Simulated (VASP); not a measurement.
# Shielding tensors and field gradients of RbCl, part 3 of 3

Aim: NMR shielding tensors and field gradients of RbCl. The cell is of the rock-salt type, one of the forms listed for this formula. The start is a cell from a database of measured crystal structures.

VASP 6.6.1, plane waves and PAW; the level of theory is named at each step.

So far. Step 2 (Ground state): The cell has a gap of 5.05 eV on this mesh. Spin-orbit coupling is left out, which can shift or reorder these edges.

The database entry behind the starting cell differs from later determinations by our own check (about 0.5 % short), so it need not match the best structure at ambient conditions.

**4. Another functional**

This step: chemical shifts by linear response (GIPAW), PBEsol; plane waves and PAW (Rb_sv, Cl) (VASP 6.6.1).

The functional is changed, to see how much the shieldings depend on it.

INCAR reads:

```
SYSTEM = RbCl
PREC = Accurate
ENCUT = 370
EDIFF = 1E-09
NELM = 100
ISMEAR = 0
SIGMA = 0.01
LREAL = .FALSE.
ALGO = Normal
GGA = PS
NBANDS = 14
LWAVE = .FALSE.
LCHARG = .FALSE.
KPAR = 4
LCHIMAG = .TRUE.
LEFG = .TRUE.
DQ = 0.001
ICHIBARE = 1
LNMR_SYM_RED = .TRUE.
```

POSCAR reads:

```
RbCl
1.0
    0.0000000000      3.2740000000      3.2740000000
    3.2740000000      0.0000000000      3.2740000000
    3.2740000000      3.2740000000      0.0000000000
Rb Cl
1 1
Direct
    0.0000000000      0.0000000000      0.0000000000
    0.5000000000      0.5000000000      0.5000000000
```

KPOINTS reads:

```
Automatic mesh
0
Gamma
6 6 6
0 0 0
```

PAW data sets: Rb_sv and Cl (PBE family, release 64).

Started as:

```bash
mpirun -np 4 vasp_std
```

The program printed:

```text
[banner, memory and clock lines left out]
running    4 mpi-ranks, on    1 nodes
 distrk:  each k-point on    1 cores,    4 groups
 distr:  one band on    1 cores,    1 groups

 POSCAR found type information on POSCAR RbCl
 POSCAR found :  2 types and       2 ions
|                                                                             |
|               ----> ADVICE to this user running VASP <----                  |
|                                                                             |
|     You enforced a specific xc type in the INCAR file but a different       |
|     [... a line on the potential file left out ...]
|     I HOPE YOU KNOW WHAT YOU ARE DOING!                                     |
|                                                                             |

 LDA part: xc-table for (Slater+PW92), standard interpolation
 POSCAR, INCAR and KPOINTS ok, starting setup
 FFT: planning ... GRIDC
 FFT: planning ... GRID_SOFT
 FFT: planning ... GRID
 WAVECAR not read
 entering main loop
       N       E                     dE             d eps       ncg     rms          rms(c)
DAV:   1     0.709446607967E+02    0.70945E+02   -0.57322E+03   448   0.762E+02
DAV:   2    -0.258631614680E+01   -0.73531E+02   -0.67194E+02   642   0.157E+02
DAV:   3    -0.709138676140E+01   -0.45051E+01   -0.44838E+01   564   0.408E+01
DAV:   4    -0.720025532052E+01   -0.10887E+00   -0.10885E+00   660   0.620E+00
DAV:   5    -0.720124970379E+01   -0.99438E-03   -0.99436E-03   570   0.598E-01    0.300E+00
DAV:   6    -0.690121424692E+01    0.30004E+00   -0.45330E-01   538   0.347E+00    0.225E+00
DAV:   7    -0.688253115127E+01    0.18683E-01   -0.10452E-01   568   0.179E+00    0.131E+00
DAV:   8    -0.689429326440E+01   -0.11762E-01   -0.15733E-02   548   0.795E-01    0.153E-01
DAV:   9    -0.689555054999E+01   -0.12573E-02   -0.17192E-03   580   0.225E-01    0.878E-02
DAV:  10    -0.689603457292E+01   -0.48402E-03   -0.43118E-04   472   0.131E-01    0.145E-02
DAV:  11    -0.689605974897E+01   -0.25176E-04   -0.32814E-05   532   0.360E-02    0.109E-02
DAV:  12    -0.689606644497E+01   -0.66960E-05   -0.22112E-05   460   0.262E-02    0.432E-03
DAV:  13    -0.689606627447E+01    0.17050E-06   -0.48148E-07   612   0.470E-03    0.170E-03
DAV:  14    -0.689606625584E+01    0.18630E-07   -0.23526E-07   466   0.302E-03    0.327E-04
DAV:  15    -0.689606621390E+01    0.41943E-07   -0.13823E-08   556   0.803E-04    0.265E-04
DAV:  16    -0.689606621583E+01   -0.19268E-08   -0.89147E-10   434   0.206E-04    0.125E-04
DAV:  17    -0.689606622206E+01   -0.62362E-08   -0.72712E-10   352   0.172E-04    0.150E-05
DAV:  18    -0.689606622221E+01   -0.14984E-09   -0.65505E-11   254   0.515E-05
ion   1
     0.0000000     0.0000000     0.0000000     0.0000000     0.0000000     0.0000000
     0.0000512     0.0000000     0.0000000     0.0000000     0.0000000     0.0000000
     0.0000705     0.0000000     0.0000000     0.0000000     0.0000000     0.0000000
     0.0000971     0.0000000     0.0000000     0.0000000     0.0000000     0.0000000
     0.0001337     0.0000000     0.0000000     0.0000000     0.0000000     0.0000000

     0.0000000     0.0000000     0.0000000     0.0000000     0.0000000     0.0000000
     0.0000512     0.0000000     0.0000000     0.0000000     0.0000000     0.0000000
     0.0000705     0.0000000     0.0000000     0.0000000     0.0000000     0.0000000
     0.0000971     0.0000000     0.0000000     0.0000000     0.0000000     0.0000000
     0.0001337     0.0000000     0.0000000     0.0000000     0.0000000     0.0000000

ion   2
     0.0000000    -0.0000000     0.0000000     0.0000000     0.0000000     0.0000000
     0.0000382    -0.0000000     0.0000000     0.0000000     0.0000000     0.0000000
     0.0000526    -0.0000000     0.0000000     0.0000000     0.0000000     0.0000000
     0.0000724    -0.0000000     0.0000000     0.0000000     0.0000000     0.0000000
     0.0000997    -0.0000000     0.0000000     0.0000000     0.0000000     0.0000000

     0.0000000    -0.0000000     0.0000000     0.0000000     0.0000000     0.0000000
     0.0000382    -0.0000000     0.0000000     0.0000000     0.0000000     0.0000000
     0.0000526    -0.0000000     0.0000000     0.0000000     0.0000000     0.0000000
     0.0000724    -0.0000000     0.0000000     0.0000000     0.0000000     0.0000000
     0.0000997    -0.0000000     0.0000000     0.0000000     0.0000000     0.0000000

   1 F= -.68960662E+01 E0= -.68960662E+01  d E =-.762133E-23
DAV:   1    -0.151807930889E+03   -0.15181E+03    0.00000E+00     0   0.000E+00
DAV:   2    -0.151807930889E+03    0.00000E+00    0.00000E+00     0   0.000E+00
BDIR= 1  IDIR= 2  IQ= -1
DAV:   1    -0.303609334276E+03   -0.30361E+03   -0.93736E-03   512   0.671E-01
DAV:   2    -0.303609421481E+03   -0.87205E-04   -0.87205E-04   544   0.182E-01
DAV:   3    -0.303609423126E+03   -0.16447E-05   -0.16446E-05   704   0.180E-02
DAV:   4    -0.303609423132E+03   -0.59316E-08   -0.59857E-08   566   0.117E-03
DAV:   5    -0.303609423132E+03   -0.10982E-09   -0.11574E-09   478   0.109E-04
       N       E                     dE             d eps       ncg     rms
RMM:   1    -0.544643482868E+02   -0.54464E+02   -0.80042E+01   837   0.442E+01
RMM:   2    -0.556695149949E+02   -0.12052E+01   -0.43754E+00   936   0.665E+00
RMM:   3    -0.557273285370E+02   -0.57814E-01   -0.11382E-01   938   0.106E+00
RMM:   4    -0.557300650448E+02   -0.27365E-02   -0.68489E-03   957   0.201E-01
RMM:   5    -0.557301651871E+02   -0.10014E-03   -0.22657E-04   954   0.393E-02
RMM:   6    -0.557301706820E+02   -0.54949E-05   -0.17081E-05   975   0.845E-03
RMM:   7    -0.557301709136E+02   -0.23155E-06   -0.41762E-07   932   0.158E-03
RMM:   8    -0.557301709205E+02   -0.69498E-08   -0.18633E-08   786   0.317E-04
RMM:   9    -0.557301709209E+02   -0.42755E-09   -0.12886E-09   653   0.860E-05
BDIR= 1  IDIR= 2  IQ=  0
DAV:   1    -0.303615877811E+03   -0.30362E+03   -0.16753E-11   242   0.216E-05
DAV:   2    -0.303615877811E+03   -0.10942E-09   -0.22906E-13   242   0.994E-06
       N       E                     dE             d eps       ncg     rms
RMM:   1    -0.544818042598E+02   -0.54482E+02   -0.80160E+01   837   0.442E+01
RMM:   2    -0.556893974289E+02   -0.12076E+01   -0.43821E+00   934   0.666E+00
RMM:   3    -0.557472234046E+02   -0.57826E-01   -0.11368E-01   918   0.106E+00
RMM:   4    -0.557499518972E+02   -0.27285E-02   -0.68101E-03   934   0.201E-01
RMM:   5    -0.557500516446E+02   -0.99747E-04   -0.22544E-04   924   0.393E-02
RMM:   6    -0.557500571351E+02   -0.54905E-05   -0.17113E-05   927   0.841E-03
RMM:   7    -0.557500573642E+02   -0.22909E-06   -0.40574E-07   867   0.155E-03
[...]
RMM:   9    -0.576916831164E+02   -0.66771E-09   -0.16753E-09   651   0.106E-04
       N       E                     dE             d eps       ncg     rms
RLQ:   1    -0.634785037418E-01   -0.63479E-01   -0.86553E-02   693   0.203E+00
RLQ:   2    -0.648633235777E-01   -0.13848E-02   -0.35204E-03   893   0.232E-01
RLQ:   3    -0.649082397686E-01   -0.44916E-04   -0.70443E-05   867   0.332E-02
RLQ:   4    -0.649104381564E-01   -0.21984E-05   -0.63579E-06   900   0.725E-03
RLQ:   5    -0.649105399096E-01   -0.10175E-06   -0.13411E-07   793   0.124E-03
RLQ:   6    -0.649105440639E-01   -0.41543E-08   -0.17037E-08   736   0.279E-04
RLQ:   7    -0.649105442392E-01   -0.17532E-09   -0.17554E-10   544   0.572E-05
BDIR= 3  IDIR= 1  IQ= -1
DAV:   1    -0.303620652260E+03   -0.30362E+03   -0.88290E-03   530   0.673E-01
DAV:   2    -0.303620747196E+03   -0.94936E-04   -0.94936E-04   556   0.186E-01
DAV:   3    -0.303620749221E+03   -0.20249E-05   -0.20249E-05   698   0.200E-02
DAV:   4    -0.303620749228E+03   -0.70469E-08   -0.70688E-08   578   0.132E-03
DAV:   5    -0.303620749228E+03   -0.11835E-09   -0.13127E-09   504   0.123E-04
       N       E                     dE             d eps       ncg     rms
RMM:   1    -0.538275824248E+02   -0.53828E+02   -0.80227E+01   841   0.445E+01
RMM:   2    -0.550553562503E+02   -0.12278E+01   -0.43643E+00   938   0.686E+00
RMM:   3    -0.551197108256E+02   -0.64355E-01   -0.14055E-01   948   0.123E+00
RMM:   4    -0.551232570726E+02   -0.35462E-02   -0.10107E-02   962   0.247E-01
RMM:   5    -0.551234521181E+02   -0.19505E-03   -0.32097E-04   979   0.530E-02
RMM:   6    -0.551234607922E+02   -0.86741E-05   -0.38376E-05   982   0.120E-02
RMM:   7    -0.551234611745E+02   -0.38221E-06   -0.49998E-07   953   0.209E-03
RMM:   8    -0.551234611880E+02   -0.13519E-07   -0.38338E-08   818   0.440E-04
RMM:   9    -0.551234611886E+02   -0.66584E-09   -0.17807E-09   669   0.105E-04
BDIR= 3  IDIR= 1  IQ=  0
DAV:   1    -0.303615877811E+03   -0.30362E+03   -0.16398E-11   242   0.216E-05
DAV:   2    -0.303615877811E+03    0.61505E-10   -0.21474E-12   242   0.994E-06
       N       E                     dE             d eps       ncg     rms
RMM:   1    -0.538321859232E+02   -0.53832E+02   -0.80286E+01   844   0.445E+01
RMM:   2    -0.550618897444E+02   -0.12297E+01   -0.43723E+00   938   0.686E+00
RMM:   3    -0.551264603558E+02   -0.64571E-01   -0.14101E-01   929   0.123E+00
RMM:   4    -0.551300213188E+02   -0.35610E-02   -0.10153E-02   943   0.247E-01
RMM:   5    -0.551302174734E+02   -0.19615E-03   -0.32194E-04   948   0.531E-02
RMM:   6    -0.551302262014E+02   -0.87280E-05   -0.38665E-05   943   0.121E-02
RMM:   7    -0.551302265866E+02   -0.38523E-06   -0.50383E-07   903   0.209E-03
RMM:   8    -0.551302266001E+02   -0.13542E-07   -0.38427E-08   782   0.437E-04
RMM:   9    -0.551302266008E+02   -0.63834E-09   -0.16593E-09   630   0.101E-04
BDIR= 3  IDIR= 1  IQ=  1
DAV:   1    -0.303611027858E+03   -0.30361E+03   -0.88243E-03   530   0.673E-01
DAV:   2    -0.303611122779E+03   -0.94921E-04   -0.94921E-04   556   0.185E-01
DAV:   3    -0.303611124810E+03   -0.20308E-05   -0.20308E-05   698   0.199E-02
DAV:   4    -0.303611124817E+03   -0.70599E-08   -0.69728E-08   584   0.130E-03
DAV:   5    -0.303611124817E+03   -0.43372E-10   -0.12989E-09   504   0.122E-04
       N       E                     dE             d eps       ncg     rms
RMM:   1    -0.538359954168E+02   -0.53836E+02   -0.80342E+01   844   0.445E+01
RMM:   2    -0.550675568724E+02   -0.12316E+01   -0.43799E+00   937   0.686E+00
RMM:   3    -0.551323348814E+02   -0.64778E-01   -0.14147E-01   947   0.123E+00
RMM:   4    -0.551359100481E+02   -0.35752E-02   -0.10199E-02   962   0.249E-01
RMM:   5    -0.551361072489E+02   -0.19720E-03   -0.32294E-04   979   0.534E-02
RMM:   6    -0.551361160320E+02   -0.87831E-05   -0.38945E-05   981   0.121E-02
RMM:   7    -0.551361164207E+02   -0.38876E-06   -0.50955E-07   952   0.211E-03
RMM:   8    -0.551361164345E+02   -0.13763E-07   -0.38877E-08   819   0.450E-04
RMM:   9    -0.551361164353E+02   -0.74224E-09   -0.21199E-09   672   0.107E-04
BDIR= 3  IDIR= 2  IQ= -1
DAV:   1    -0.303609334276E+03   -0.30361E+03   -0.93736E-03   512   0.671E-01
DAV:   2    -0.303609421481E+03   -0.87205E-04   -0.87205E-04   544   0.182E-01
DAV:   3    -0.303609423126E+03   -0.16447E-05   -0.16446E-05   704   0.180E-02
DAV:   4    -0.303609423132E+03   -0.59038E-08   -0.59856E-08   566   0.117E-03
DAV:   5    -0.303609423132E+03   -0.77875E-11   -0.11571E-09   478   0.109E-04
       N       E                     dE             d eps       ncg     rms
RMM:   1    -0.562071896572E+02   -0.56207E+02   -0.89201E+01   823   0.447E+01
RMM:   2    -0.576489350056E+02   -0.14417E+01   -0.53352E+00   919   0.726E+00
RMM:   3    -0.577178190855E+02   -0.68884E-01   -0.13534E-01   929   0.121E+00
RMM:   4    -0.577215237938E+02   -0.37047E-02   -0.10915E-02   942   0.254E-01
RMM:   5    -0.577217101856E+02   -0.18639E-03   -0.30936E-04   967   0.549E-02
RMM:   6    -0.577217190474E+02   -0.88618E-05   -0.38973E-05   971   0.125E-02
RMM:   7    -0.577217194253E+02   -0.37786E-06   -0.47190E-07   920   0.215E-03
RMM:   8    -0.577217194396E+02   -0.14355E-07   -0.42974E-08   801   0.473E-04
RMM:   9    -0.577217194404E+02   -0.72869E-09   -0.19849E-09   651   0.108E-04
BDIR= 3  IDIR= 2  IQ=  0
DAV:   1    -0.303615877811E+03   -0.30362E+03   -0.16525E-11   242   0.216E-05
DAV:   2    -0.303615877811E+03   -0.19043E-10   -0.11611E-12   242   0.994E-06
       N       E                     dE             d eps       ncg     rms
RMM:   1    -0.561948780764E+02   -0.56195E+02   -0.89072E+01   823   0.447E+01
RMM:   2    -0.576327677914E+02   -0.14379E+01   -0.53204E+00   919   0.725E+00
RMM:   3    -0.577013478086E+02   -0.68580E-01   -0.13495E-01   906   0.121E+00
RMM:   4    -0.577050364482E+02   -0.36886E-02   -0.10872E-02   920   0.253E-01
RMM:   5    -0.577052215469E+02   -0.18510E-03   -0.30816E-04   934   0.548E-02
RMM:   6    -0.577052303432E+02   -0.87963E-05   -0.38623E-05   931   0.125E-02
RMM:   7    -0.577052307170E+02   -0.37374E-06   -0.46504E-07   866   0.213E-03
RMM:   8    -0.577052307311E+02   -0.14103E-07   -0.42514E-08   761   0.464E-04
RMM:   9    -0.577052307317E+02   -0.65218E-09   -0.16438E-09   615   0.105E-04
BDIR= 3  IDIR= 2  IQ=  1
DAV:   1    -0.303622159624E+03   -0.30362E+03   -0.93804E-03   512   0.671E-01
DAV:   2    -0.303622246901E+03   -0.87277E-04   -0.87277E-04   544   0.183E-01
DAV:   3    -0.303622248539E+03   -0.16385E-05   -0.16385E-05   704   0.181E-02
DAV:   4    -0.303622248545E+03   -0.60277E-08   -0.60297E-08   566   0.118E-03
DAV:   5    -0.303622248546E+03   -0.48658E-10   -0.11237E-09   470   0.110E-04
       N       E                     dE             d eps       ncg     rms
RMM:   1    -0.561816348728E+02   -0.56182E+02   -0.88941E+01   820   0.447E+01
RMM:   2    -0.576156724056E+02   -0.14340E+01   -0.53056E+00   920   0.725E+00
RMM:   3    -0.576839492312E+02   -0.68277E-01   -0.13456E-01   929   0.120E+00
RMM:   4    -0.576876221198E+02   -0.36729E-02   -0.10829E-02   944   0.253E-01
RMM:   5    -0.576878059516E+02   -0.18383E-03   -0.30704E-04   966   0.547E-02
RMM:   6    -0.576878146828E+02   -0.87312E-05   -0.38270E-05   972   0.124E-02
RMM:   7    -0.576878150531E+02   -0.37025E-06   -0.46089E-07   920   0.213E-03
RMM:   8    -0.576878150671E+02   -0.14017E-07   -0.42297E-08   801   0.465E-04
RMM:   9    -0.576878150677E+02   -0.65064E-09   -0.16405E-09   650   0.105E-04
       N       E                     dE             d eps       ncg     rms
RLQ:   1    -0.658323538897E-01   -0.65832E-01   -0.90603E-02   622   0.192E+00
RLQ:   2    -0.670275692031E-01   -0.11952E-02   -0.32130E-03   787   0.201E-01
RLQ:   3    -0.670617433509E-01   -0.34174E-04   -0.58818E-05   761   0.294E-02
RLQ:   4    -0.670638878020E-01   -0.21445E-05   -0.71161E-06   802   0.671E-03
RLQ:   5    -0.670639822979E-01   -0.94496E-07   -0.11137E-07   675   0.106E-03
RLQ:   6    -0.670639858025E-01   -0.35046E-08   -0.14789E-08   616   0.246E-04
RLQ:   7    -0.670639859567E-01   -0.15421E-09   -0.18144E-10   463   0.532E-05
```

The job ended after 57 s (4 MPI ranks of Intel Xeon Platinum 8559C (Emerald Rapids), shared host; peak memory 0.77 GiB; 3.7 min of CPU time).

OUTCAR, selected parts (step 4):

```text
The static configuration has the point symmetry O_h .

 Found     16 irreducible k-points:

   NELECT =      16.0000    total number of electrons

  Total        0.0043418      0.0043418      0.0043418     -0.0000000     -0.0000000      0.0000000
  in kB        0.0991089      0.0991089      0.0991089     -0.0000000     -0.0000000      0.0000000
  external PRESSURE =       0.0991089 kB  Pullay stress =       0.0000000 kB

 POSITION                                       TOTAL-FORCE (eV/Angst)
 -----------------------------------------------------------------------------------
      0.00000      0.00000      0.00000         0.000000      0.000000     -0.000000
      3.27400      3.27400      3.27400        -0.000000     -0.000000      0.000000
 -----------------------------------------------------------------------------------
    total drift:                                0.000000      0.000000      0.000000

  ORBITAL MAGNETIC SUSCEPTIBILITY, excluding core contribution
 -------------------------------------------------------------
  Approximate magnetic susceptibility, pGv (10^-6 cm^3/mole)
     1        -46.130886         -0.000000          0.000000
     2         -0.000000        -46.130886          0.000000
     3          0.000000         -0.000000        -46.130886
 -------------------------------------------------------------
  Approximate magnetic susceptibility, vGv (10^-6 cm^3/mole)
     1        -39.849316         -0.000000          0.000000
     2          0.000000        -39.849316          0.000000
     3          0.000000         -0.000000        -39.849316

  BDIR labels direction of applied magnetic field (i.e. B0)
  For BDIR==1, B0 along x-axis, etc.
  Induced field listed along cartesian directions for each BDIR
 ------------------------------------------------------------------------------------------
                 EXCLUDING G=0 CONTRIBUTION              INCLUDING G=0 CONTRIBUTION
 ------------------------------------------------------------------------------------------
  ion  BDIR            X           Y           Z                X           Y           Z
          (   iso_shield        span        skew ) (   iso_shield        span        skew )
 ------------------------------------------------------------------------------------------
    1     1    3029.8954     -0.0000      0.0000        3040.2669     -0.0000      0.0000
          2      -0.0000   3029.8954      0.0000          -0.0000   3040.2669      0.0000
          3       0.0000      0.0000   3029.8954           0.0000      0.0000   3040.2669
          (    3029.8954      0.0000      0.0000 ) (    3040.2669      0.0000      0.0000 )

    2     1     848.4418      0.0000      0.0000         858.8133      0.0000      0.0000
          2       0.0000    848.4418      0.0000           0.0000    858.8133     -0.0000
          3       0.0000      0.0000    848.4418          -0.0000      0.0000    858.8133
          (     848.4418      0.0000      0.0000 ) (     858.8133      0.0000      0.0000 )
 ------------------------------------------------------------------------------------------

[... 10 parts as in an earlier step ...]

[... 1 further part left out ...]
```

The PAW data sets were made with PBE, which is usual practice but a small mismatch for other functionals.

Numbers from this step:

| Quantity | Value |
| --- | --- |
| free energy (TOTEN) | -6.896 eV |
| Fermi energy | -1.827 eV |
| pressure | 0.009911 GPa |
| gap on the k-mesh | 4.887 eV |
| least direct gap on the k-mesh | 4.887 eV |

Valence and core; the G = 0 term is that of a spherical sample. NMR shielding, by row:

| atom | isotropic shielding (ppm) | span (ppm) | skew | isotropic shielding without the G = 0 term (ppm) |
| --- | --- | --- | --- | --- |
| Rb1 | 3040 | 0 | - | 3030 |
| Cl2 | 858.8 | 0 | - | 848.4 |

Electric field gradients, by row:

| atom | Vxx (V/Å²) | Vyy (V/Å²) | Vzz (V/Å²) | asymmetry |
| --- | --- | --- | --- | --- |
| Rb1 | 0 | 0 | 0 | - |
| Cl2 | 0 | 0 | -0.001 | - |

Against the first run the largest change is -15.2 ppm, on Rb1.

**5. Summary**

This step: chemical shifts by linear response (GIPAW), PBE, PBEsol; plane waves and PAW (VASP 6.6.1).

This step runs nothing: it gathers the runs above.

Isotropic shieldings. Cost is wall time times ranks on a shared host. Shieldings by setting:

| run | ENCUT (eV) | k mesh | Rb1 a (ppm) | Cl2 b (ppm) | cost (core minutes) |
| --- | --- | --- | --- | --- | --- |
| first run | 370 | 6x6x6 | 3055 | 872 | 3.8 |
| another functional | 370 | 6x6x6 | 3040 | 858.8 | 3.8 |

**6. Outcome**

```yaml
rb_isotropic_shielding: 3055.5 ppm
cl_isotropic_shielding: 872 ppm
```

What this shows: At PBE the isotropic shieldings are Rb 3055.5 ppm; Cl 872 ppm. In the first run all tensors are isotropic to 0.5 ppm, as the cubic site symmetry asks. In the undistorted cell the field gradients vanish by symmetry; what its table shows is numerical noise. Against the first shielding run, the one with another functional moves the shieldings by at most 15 ppm. Shifts were not obtained, since a shift is the shielding of a reference compound, computed alike, less these values. The G = 0 term is the part set by the sample's shape, taken here for a sphere. Spin-orbit effects on the shifts of and near heavy atoms are left out. No finer mesh was run. The cell is of the rock-salt type, one of the forms listed for this formula.

[Lines on the potential files, build, host, timing and source positions are cut from VASP's logs without a mark.]

[Logs are printed without paths, hosts, clocks, repeated set-up lines and the standing remarks that a program may print on its own settings, such as how far it seeks lower states.]

[Hosts, paths, dates, database ids (printed as entryN), source tags and the programs' standing remarks are cut or masked in the printed files.]
